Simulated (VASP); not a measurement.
**From an unnamed-code input to VASP: MoSeS (strained database structure)**

Unnamed-code input

```yaml
crystal:
  lattice:
    - [3.236473435, 0.0, 0.0]
    - [-1.6182367175, 2.8028682134, 0.0]
    - [0.0, 0.0, 13.2780963669]
  atoms:
    - { symbol: Mo, position: [0.3333333333, 0.6666666667, 0.0507793639] }
    - { symbol: Mo, position: [0.6666666667, 0.3333333333, 0.5510885355] }
    - { symbol: Se, position: [0.3333333333, 0.6666666667, 0.6779719109] }
    - { symbol: Se, position: [0.3333333333, 0.6666666667, 0.4242056578] }
    - { symbol: S, position: [0.6666666667, 0.3333333333, -0.0651471152] }
    - { symbol: S, position: [0.6666666667, 0.3333333333, 0.1667056472] }
kpoints:
  mp_grid: { grid: [12, 12, 2] }
  band_path:
    path:
      - [0.0, 0.0, 0.0]
      - [0.5, 0.0, 0.0]
      - [0.3333333333, 0.3333333333, 0.0]
      - [0.0, 0.0, 0.5]
      - [0.5, 0.0, 0.5]
      - [0.3333333333, 0.3333333333, 0.5]
      - [0.333333, 0.333333, -0.002604]
    npoints: 1
hamiltonian:
  xc: pbe
scf:
  occupations: { method: fermi_dirac, width: 0.02 }
  n_extra_bands: 5
output:
  forces: true
  stress: true
  eigenvalues: true
```

**Question.** Write VASP inputs for this cell and level of theory.

**Answer.** 

INCAR

```
ENCUT = 520
LWAVE = .FALSE.
PREC = Accurate
LASPH = .TRUE.
GGA = PE
LREAL = .FALSE.
NSW = 0
LCHARG = .FALSE.
IBRION = -1
NELM = 120
ISMEAR = -1
ISIF = 2
NBANDS = 35
SIGMA = 0.02
EDIFF = 1E-7
```

KPOINTS

```
KPOINTS created by Atomic Simulation Environment
0
Gamma
12 12 2
0 0 0
```

KPOINTS_OPT

```
special points
7
Reciprocal
0.0000000000 0.0000000000 0.0000000000 1
0.5000000000 0.0000000000 0.0000000000 1
0.3333333333 0.3333333333 0.0000000000 1
0.0000000000 0.0000000000 0.5000000000 1
0.5000000000 0.0000000000 0.5000000000 1
0.3333333333 0.3333333333 0.5000000000 1
0.3333330000 0.3333330000 -0.0026040000 1
```

POSCAR

```
Mo Se S
 1.0000000000000000
     3.2364734350095357    0.0000000000000000    0.0000000000000000
    -1.6182367175047678    2.8028682133917422    0.0000000000000000
     0.0000000000000000    0.0000000000000000   13.2780963668999998
 Mo  Se  S
   2   2   2
Cartesian
 -0.0000000000000001  1.8685788089278281  0.6742532878692599
  1.6182367175047676  0.9342894044639138  7.3174066807395803
 -0.0000000000000001  1.8685788089278281  9.0021763665118009
 -0.0000000000000001  1.8685788089278281  5.6326436034890319
  1.6182367175047676  0.9342894044639138 -0.8650296740238983
  1.6182367175047676  0.9342894044639138  2.2135336478743333
```

VASP ran with the recommended PBE PAW datasets (52 valence electrons in the cell). Other inputs would serve too.

```
                             unnamed       VASP
gap between bands v and c    0.74 eV    0.76 eV
         least direct gap    0.74 eV    0.77 eV
                 pressure    1.8 GPa    1.9 GPa
            largest force  0.20 eV/Å  0.24 eV/Å
```

Datasets and cutoffs are each program's own. VASP's cell holds 52 valence electrons and the unnamed code's 72. The unnamed code's stress includes a Pulay correction; VASP's doesn't.

The PBE single point behind this (6 atoms in its input) took 2.6 min (wall time) on one MPI rank of Intel Xeon Platinum 8488C. The command was `mpirun -np 1 vasp_std`. The host was shared with other jobs.
